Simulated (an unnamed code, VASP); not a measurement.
# Cross-check of TaS2 between VASP and the unnamed code

Aim: how closely do two programs agree when they are given the same cell, functional and k mesh? The cell is taken from a series of runs on this material, whose earlier steps may have relaxed, scaled, displaced or heated it; both programs get it as it stands.

Program: the unnamed code. Level of theory: plane waves, with VASP 6.6.1 beside it; PBEsol with D3(BJ). Results are calculated unless marked as measured.

## (1) Starting point

Symmetry: P6_3/mmc, No. 194, hexagonal system. Conventional cell: a = 3.257 Å, b = 3.257 Å, c = 11.263 Å, α = 90.00°, β = 90.00°, γ = 120.00°. Nearest to Ta lie 6 S at 2.44 Å. Nearest to S lie 3 Ta at 2.44 Å. Farther neighbours and most contacts between anions are not listed.

## (2) the unnamed code: relaxation of cell and atoms, PBEsol with D3(BJ)

The unnamed code runs on its PAW soft_1 files.

The relaxed volume is the usual yardstick between codes: in a stiff, nearly cubic crystal its relative difference is about their pressure difference at one cell divided by the bulk modulus.

Contents of input.yaml:

```yaml
crystal:
  lattice:
    - [3.2571699774, 0.0, 0.0]
    - [-1.6285849887, 2.8207919449, 0.0]
    - [0.0, 0.0, 11.2633957112]
  atoms:
    - { symbol: Ta, position: [0.0, 0.0, 0.25] }
    - { symbol: Ta, position: [0.0, 0.0, 0.75] }
    - { symbol: S, position: [0.3333333333, 0.6666666667, 0.1113776534] }
    - { symbol: S, position: [0.6666666667, 0.3333333333, 0.6113776534] }
    - { symbol: S, position: [0.3333333333, 0.6666666667, 0.3886223466] }
    - { symbol: S, position: [0.6666666667, 0.3333333333, 0.8886223466] }
kpoints:
  mp_grid: { grid: [15, 15, 4] }
hamiltonian:
  xc: pbesol
  dispersion: d3bj
  pseudopotentials: { kind: paw, paw: { folder: soft_1 }, xc_functional: pbe }
scf:
  occupations: { method: gaussian, width: 0.1 }
output:
  forces: true
  stress: true
  eigenvalues: true
relax:
  adjacent_minimum: "off"
  f_tol: 0.005
  max_steps: 80
  cell: { stress_tol: 0.05 }
```

The run is started by

```console
dft run input.yaml --threads 4 --pin off --max-ram 15360MiB --backend cpu --events-out ev --progress --plain --runs-dir out
```

Numbers of over 12 decimals in the logs are rounded to 6 here.

Log:

```text
Engine: dft, aarch64-unknown-linux-gnu
Pseudopotentials: kind: paw
Pseudopotential: Ta, paw, valence charge 13, recommended cutoff 420 eV (normal), soft_1/Ta.paw
Pseudopotential: S, paw, valence charge 6, recommended cutoff 420 eV (normal), soft_1/S.paw
Functional definition: PBEsol
  exchange = pbesol_x
  correlation = pbesol_c
Crystal: 6 atoms, lattice volume = 103.486 Å³
Basis set: ecut = 420 eV, 2077 PW (Γ), exchange–correlation on 48×48×160 points (8 copies of the dense FFT grid, shifted against one another)
Bands: 31, of which v1, the nominal top of the filled ones, is band 25 counted from 1 (24 counted from 0)
Symmetry: 24 space group operations
Space group: P63/mmc (ITA 194), of the structure as read, at distance tolerance 4.7e-5 Å
k-points: 81 of 900
Non-local potential: Ta, projectors of the file, l = 0: 3, l = 1: 2, l = 2: 2, l = 3: 1
Non-local potential: S, projectors of the file, l = 0: 2, l = 1: 2, l = 2: 1
PAW form: soft (Blöchl's): semilocal exchange-correlation on the pseudo side does not see the compensation charge
PAW frozen core: Ta, regenerated for the run's functional, and the local potential with it (the file was generated under x = pbe(κ = 0.804, μ = 0.219515), c = pbe(β = 0.066725))
PAW frozen core: S, regenerated for the run's functional, and the local potential with it (the file was generated under x = pbe(κ = 0.804, μ = 0.219515), c = pbe(β = 0.066725))
PAW one-centre angular grid: Ta, 590 points (default); XC on 64 Gauss nodes
PAW one-centre angular grid: S, 110 points (default); XC on 64 Gauss nodes
Initial density: superposition of atomic densities (chi_scale 0.1, normalization cell, long waves kept (reshape's long-wave potential 0.06 eV rms))
Initial wavefunctions: pseudopotential atomic-orbital guess
Functional: x = pbesol(κ = 0.804, μ = 0.123457), c = pbesol(β = 0.046)
SCF iter   1: F=—  HF=-23167.844616 eV  |F-HF|=—  |Δ(HF+E_count)|=         —  Δρ=7.83e-2  dr2=2.71e1  ethr=3.10e-3  ⟨swp⟩=7.4  Hψ=13203  notcnv=0
preconditioner: auto → Kerker (q_TF=auto, 2.417 Å⁻¹)  [metal: Δε(μ)=0.019 eV  Ē_g=7.993 eV  σ=0.100 eV  W_gap=0.11  n_scr=26 (ndim 8)  ℏωp=21.3 eV  f_vac=0.000  D(μ)=5.52/eV (n_scr^D=52)]
SCF iter   2: F=—  HF=-23164.994846 eV  |F-HF|=—  |Δ(HF+E_count)|=    2.85e0  Δρ=3.96e-2  dr2=8.25e0  ethr=3.10e-3  ⟨swp⟩=3.0  Hψ=4707  notcnv=0  defer=90
SCF iter   3: F=—  HF=-23163.603072 eV  |F-HF|=—  |Δ(HF+E_count)|=    1.39e0  Δρ=8.96e-3  dr2=3.53e-1  ethr=3.10e-3  ⟨swp⟩=3.8  Hψ=4716  notcnv=0  defer=91
SCF iter   4: F=—  HF=-23163.534858 eV  |F-HF|=—  |Δ(HF+E_count)|=   6.82e-2  Δρ=3.15e-3  dr2=1.22e-2  ethr=7.05e-4  ⟨swp⟩=2.9  Hψ=4392  notcnv=0  defer=88
SCF iter   5: F=—  HF=-23163.535240 eV  |F-HF|=—  |Δ(HF+E_count)|=   3.82e-4  Δρ=7.45e-4  dr2=9.51e-4  ethr=2.44e-5  ⟨swp⟩=2.0  Hψ=3516  notcnv=0  defer=88
[...]
SCF iter   3: F=—  HF=-23163.535566 eV  |F-HF|=—  |Δ(HF+E_count)|=   1.87e-9  Δρ=2.31e-6  dr2=6.80e-9  ethr=2.87e-11  ⟨swp⟩=1.3  Hψ=2561  notcnv=0
SCF iter   4: F=—  HF=-23163.535566 eV  |F-HF|=—  |Δ(HF+E_count)|=  9.71e-10  Δρ=8.91e-7  dr2=1.07e-9  ethr=1.36e-11  ⟨swp⟩=2.2  Hψ=3904  notcnv=0
SCF iter   5: F=—  HF=-23163.535566 eV  |F-HF|=—  |Δ(HF+E_count)|=  1.49e-10  Δρ=5.75e-7  dr2=4.00e-10  ethr=2.13e-12  ⟨swp⟩=2.0  Hψ=3164  notcnv=0
SCF iter   6: F=—  HF=-23163.535566 eV  |F-HF|=—  |Δ(HF+E_count)|=  8.00e-11  Δρ=3.19e-7  dr2=1.42e-10  ethr=1.00e-12  ⟨swp⟩=1.7  Hψ=2703  notcnv=0
SCF iter   7: F=-23163.535566 eV  HF=-23163.535566 eV  |F-HF|=4.37e-11  |Δ(HF+E_count)|=  1.09e-11  Δρ=1.84e-7  dr2=4.70e-11  ethr=1.00e-12  ⟨swp⟩=5.9  Hψ=9640  notcnv=0
SCF 2 converged in 7 iterations: F = -23163.535566 eV  dr2 = 4.70e-11
relax step   2: F+E_penalty+E_count = -23163.53556560 eV  Δ(F+E_penalty+E_count) = -5.675e-10 eV  max|allowed force component| = 4.180e-4 eV/Å  Δτ_max = 0.0000 Å  P = -0.004 GPa  Ω = 103.486 Å³  stress off target by 6.40e-3 GPa  SCF on the basis re-selected at this cell (its energy is not comparable with the rows above)  (7 SCF iters)
basis re-selected at this cell: Δ(F+E_penalty+E_count) = -5.675e-10 eV, ΔP = +0.000 GPa vs the last step (what re-selecting the basis moved, of the pressure what is left beyond the Pulay correction that the steps carried, after the strain that the cell walked since its last selection, with what the two solves' SCF thresholds leave and, on support functions, any second-order correction that the steps lacked; it is no  [...]
SCF converged after 7 iterations
Free energy (F): -23163.535566 eV
Harris-Foulkes:  -23163.535566 eV  (|F-HF|=4.37e-11)
Internal energy: -23163.513817 eV  (E = F + TS)
E sigma→0 (E₀):  -23163.524691 eV
Entropy (-TS):   -0.021749 eV (-3.625 meV/atom)
Fermi energy:    11.366255 eV
--- Per-component energies (eV) ---
  E_band       = -296.655921
  E_kinetic    = 1214.821305
  E_local      = -2391.747817  (includes V_loc(G=0)·N_el)
  E_nonlocal   = 122.373594
  E_hartree    = 904.574310
  E_xc         = -992.990198
  E_vxc        = -801.714503  (∫ρ·V_xc dr)
  E_paw        = -18732.356637  (= ΣΔE_a)
  E_vpaw       = -249.537466  (= ΣTr[D̂ρ^β])
  E_aug_tail   = 0.000199  (compensation charges beyond the density's cutoff)
  E_ewald      = -3286.351097
  E_disp       = -2.512699  (pairwise vdW)
  E_core_change = 0.675223  (= ΣΔE_core)
  E_smearing   = -0.021749  (= −TS)
  E_closure    = 0.000000  (closes the sum)
  Σ components = -23163.535566   (vs F -23163.535566, Δ=0.00e0)
--- Forces (eV/Å), atoms counted from 1 ---
  atom   1  Ta     0.00000000     0.00000000     0.00000000
  atom   2  Ta     0.00000000    -0.00000000     0.00000000
  atom   3  S     -0.00000000     0.00000000    -0.00041798
  atom   4  S      0.00000000    -0.00000000    -0.00041798
  atom   5  S      0.00000000     0.00000000     0.00041798
  atom   6  S      0.00000000    -0.00000000     0.00041798
  max |Σ_I F_I| component: 1.16e-17 eV/Å
--- Stress (GPa, compression-positive) ---
       -0.002659       0.000000       0.000000
        0.000000      -0.002659       0.000000
        0.000000       0.000000      -0.006396
  P = ⅓ Tr σ = -0.0039 GPa (-0.039 kbar)
--- Band table (eV; the first three rows and the last of 81) ---
  k-point 0: bands = [... 21 lower, 10.1140, 10.1140, 11.7453, 11.7790, 13.2613, 14.4496, 14.4496, 14.6090, ... 2 higher]
  k-point 1: bands = [... 21 lower, 10.1019, 10.1019, 10.8270, 12.4824, 13.1887, 14.4527, 14.4527, 14.5609, ... 2 higher]
  k-point 2: bands = [... 21 lower, 10.0706, 10.0706, 10.0706, 12.9472, 12.9472, 14.4868, 14.4868, 14.4868, ... 2 higher]
  k-point 80: bands = [... 21 lower, 8.4353, 9.3867, 9.3867, 12.1573, 12.1573, 13.9570, 13.9570, 15.1696, ... 2 higher]
--- Relaxed structure (1 steps of the walk, 1 accepted, 1 SCFs on fresh bases) ---
  F+E_penalty+E_count = -23163.53556560 eV   max|allowed force component| = 4.180e-4 eV/Å   (the final SCF, on the basis selected at the relaxed cell)
  cell:  # Å, volume = 103.4858 Å³
    - [3.257170, 0.0, 0.0]
    - [-1.628585, 2.820792, 0.0]
    - [0.0, 0.0, 11.2633957112]
  atoms:
    - { symbol: Ta, position: [0.0, 0.0, 0.250000] }
    - { symbol: Ta, position: [0.0, 0.0, 0.75] }
    - { symbol: S, position: [0.333333, 0.666667, 0.1113776534] }
    - { symbol: S, position: [0.666667, 0.333333, 0.6113776534] }
    - { symbol: S, position: [0.333333, 0.666667, 0.3886223466] }
    - { symbol: S, position: [0.666667, 0.333333, 0.8886223466] }
```

Elapsed: 7.2 s, on 4 threads of Arm Neoverse V2, shared host; peak memory 0.59 GiB.

## (3) VASP: relaxation of cell and atoms, PBEsol with D3(BJ)

The same cell, functional, mesh and smearing now go to VASP, with its own data sets.

Lines of VASP's logs that name or quote its potential files are left out.

Contents of INCAR:

```
SYSTEM = TaS2
PREC = Accurate
ENCUT = 500
EDIFF = 1E-07
NELM = 120
ISMEAR = 0
SIGMA = 0.1
LREAL = .FALSE.
ALGO = Normal
GGA = PS
IVDW = 12
NBANDS = 29
LASPH = .TRUE.
LORBIT = 11
LWAVE = .FALSE.
LCHARG = .FALSE.
ISIF = 3
IBRION = 2
NSW = 80
EDIFFG = -0.005
GGA_COMPAT = .FALSE.
NELMIN = 4
KPAR = 2
```

Contents of POSCAR:

```
TaS2
1.0
    3.2571700000      0.0000000000      0.0000000000
   -1.6285850000      2.8207920000      0.0000000000
    0.0000000000      0.0000000000     11.2633960000
Ta S
2 4
Direct
    0.0000000000      0.0000000000      0.2500000000
    0.0000000000      0.0000000000      0.7500000000
    0.3333333333      0.6666666667      0.1113776653
    0.6666666667      0.3333333333      0.6113776653
    0.3333333333      0.6666666667      0.3886223347
    0.6666666667      0.3333333333      0.8886223347
```

Contents of KPOINTS:

```
Automatic mesh
0
Gamma
15 15 4
0 0 0
```

PAW data sets: Ta_pv and S (PBE family, release 64).

The run is started by

```console
mpirun -np 2 vasp_std
```

Log:

```text
[banner, memory and clock lines left out]
running    2 mpi-ranks, on    1 nodes
 distrk:  each k-point on    1 cores,    2 groups
 distr:  one band on    1 cores,    1 groups

 POSCAR found type information on POSCAR TaS
 POSCAR found :  2 types and       6 ions
|                                                                             |
|               ----> ADVICE to this user running VASP <----                  |
|                                                                             |
|     You enforced a specific xc type in the INCAR file but a different       |
|     [... a line on the potential file left out ...]
|     I HOPE YOU KNOW WHAT YOU ARE DOING!                                     |
|                                                                             |

 LDA part: xc-table for (Slater+PW92), standard interpolation
 POSCAR, INCAR and KPOINTS ok, starting setup
 FFT: planning ... GRIDC
 FFT: planning ... GRID_SOFT
 FFT: planning ... GRID
 WAVECAR not read
 entering main loop
       N       E                     dE             d eps       ncg     rms          rms(c)
DAV:   1     0.349254603870E+03    0.34925E+03   -0.23365E+04  4754   0.147E+03
DAV:   2    -0.310614243214E+02   -0.38032E+03   -0.36980E+03  5792   0.365E+02
DAV:   3    -0.513426449041E+02   -0.20281E+02   -0.19914E+02  5917   0.774E+01
DAV:   4    -0.517435660547E+02   -0.40092E+00   -0.39903E+00  5884   0.113E+01
DAV:   5    -0.517524345868E+02   -0.88685E-02   -0.88610E-02  5820   0.167E+00    0.301E+01
DAV:   6    -0.494840063234E+02    0.22684E+01   -0.92253E+00  5621   0.162E+01    0.157E+01
DAV:   7    -0.492845144269E+02    0.19949E+00   -0.25794E+00  5784   0.728E+00    0.445E+00
DAV:   8    -0.491996630813E+02    0.84851E-01   -0.51363E-01  5899   0.396E+00    0.161E+00
DAV:   9    -0.491978066589E+02    0.18564E-02   -0.38101E-02  5925   0.988E-01    0.823E-01
DAV:  10    -0.491951070740E+02    0.26996E-02   -0.25352E-02  5900   0.867E-01    0.297E-01
DAV:  11    -0.491948517884E+02    0.25529E-03   -0.39784E-03  5789   0.331E-01    0.807E-02
DAV:  12    -0.491948117031E+02    0.40085E-04   -0.20914E-04  5733   0.917E-02    0.320E-02
DAV:  13    -0.491948110370E+02    0.66614E-06   -0.44655E-05  6032   0.337E-02    0.170E-02
DAV:  14    -0.491948108026E+02    0.23444E-06   -0.29522E-06  5839   0.921E-03    0.535E-03
DAV:  15    -0.491948108721E+02   -0.69551E-07   -0.19198E-07  4147   0.243E-03
   1 F= -.51706787E+02 E0= -.51695951E+02  d E =-.517068E+02
 curvature:   0.00 expect dE= 0.000E+00 dE for cont linesearch  0.000E+00
 trial: gam= 0.00000 g(F)=  0.767E-04 g(S)=  0.287E-03 ort = 0.000E+00 (trialstep = 0.100E+01)
 search vector abs. value=  0.363E-03
 bond charge predicted
       N       E                     dE             d eps       ncg     rms          rms(c)
DAV:   1    -0.492020491547E+02   -0.72384E-02   -0.40194E-02  5234   0.158E+00    0.355E-01
DAV:   2    -0.492012145405E+02    0.83461E-03   -0.25358E-03  5373   0.330E-01    0.156E-01
DAV:   3    -0.492009727589E+02    0.24178E-03   -0.79322E-04  5610   0.148E-01    0.574E-02
DAV:   4    -0.492009510411E+02    0.21718E-04   -0.75535E-05  5722   0.527E-02    0.274E-02
DAV:   5    -0.492009455565E+02    0.54845E-05   -0.15875E-05  6513   0.228E-02    0.182E-02
DAV:   6    -0.492009433300E+02    0.22265E-05   -0.25099E-06  6119   0.804E-03    0.740E-03
DAV:   7    -0.492009425182E+02    0.81184E-06   -0.11754E-06  5476   0.687E-03    0.310E-03
DAV:   8    -0.492009424942E+02    0.23943E-07   -0.38942E-08  3474   0.144E-03
   2 F= -.51706598E+02 E0= -.51695728E+02  d E =0.188699E-03
 trial-energy change:    0.000189  1 .order    0.000181   -0.000363    0.000725
 step:   0.3243(harm=  0.3338)  dis= 0.00031  next Energy=   -51.706845 (dE=-0.586E-04)
 bond charge predicted
       N       E                     dE             d eps       ncg     rms          rms(c)
DAV:   1    -0.491974170843E+02    0.35254E-02   -0.18313E-02  5109   0.107E+00    0.241E-01
DAV:   2    -0.491970336661E+02    0.38342E-03   -0.11574E-03  5261   0.223E-01    0.106E-01
DAV:   3    -0.491969248710E+02    0.10880E-03   -0.35930E-04  5493   0.999E-02    0.386E-02
DAV:   4    -0.491969174811E+02    0.73899E-05   -0.33937E-05  5698   0.354E-02    0.185E-02
DAV:   5    -0.491969188727E+02   -0.13915E-05   -0.72198E-06  6505   0.154E-02    0.123E-02
DAV:   6    -0.491969200128E+02   -0.11402E-05   -0.11610E-06  6074   0.547E-03    0.492E-03
DAV:   7    -0.491969203886E+02   -0.37575E-06   -0.53736E-07  5468   0.466E-03    0.207E-03
DAV:   8    -0.491969203965E+02   -0.79108E-08   -0.18071E-08  3269   0.986E-04
   3 F= -.51706844E+02 E0= -.51695997E+02  d E =-.568865E-04
 curvature:  -0.17 expect dE=-0.809E-06 dE for cont linesearch -0.524E-07
 trial: gam=-0.01606 g(F)=  0.661E-07 g(S)=  0.478E-05 ort = 0.107E-04 (trialstep = 0.865E+00)
 search vector abs. value=  0.460E-05
 reached required accuracy - stopping structural energy minimisation
```

[end of part 1 of 2]

[Lines on the potential files, build, host, timing and source positions are cut from VASP's logs without a mark.]

[Logs are printed without paths, hosts, clocks, repeated set-up lines and the standing remarks that a program may print on its own settings, such as how far it seeks lower states.]

[Hosts, paths, dates, database ids (printed as entryN), source tags and the programs' standing remarks are cut or masked in the printed files.]

[VASP runs that did not converge can be left out without a line of their own.]
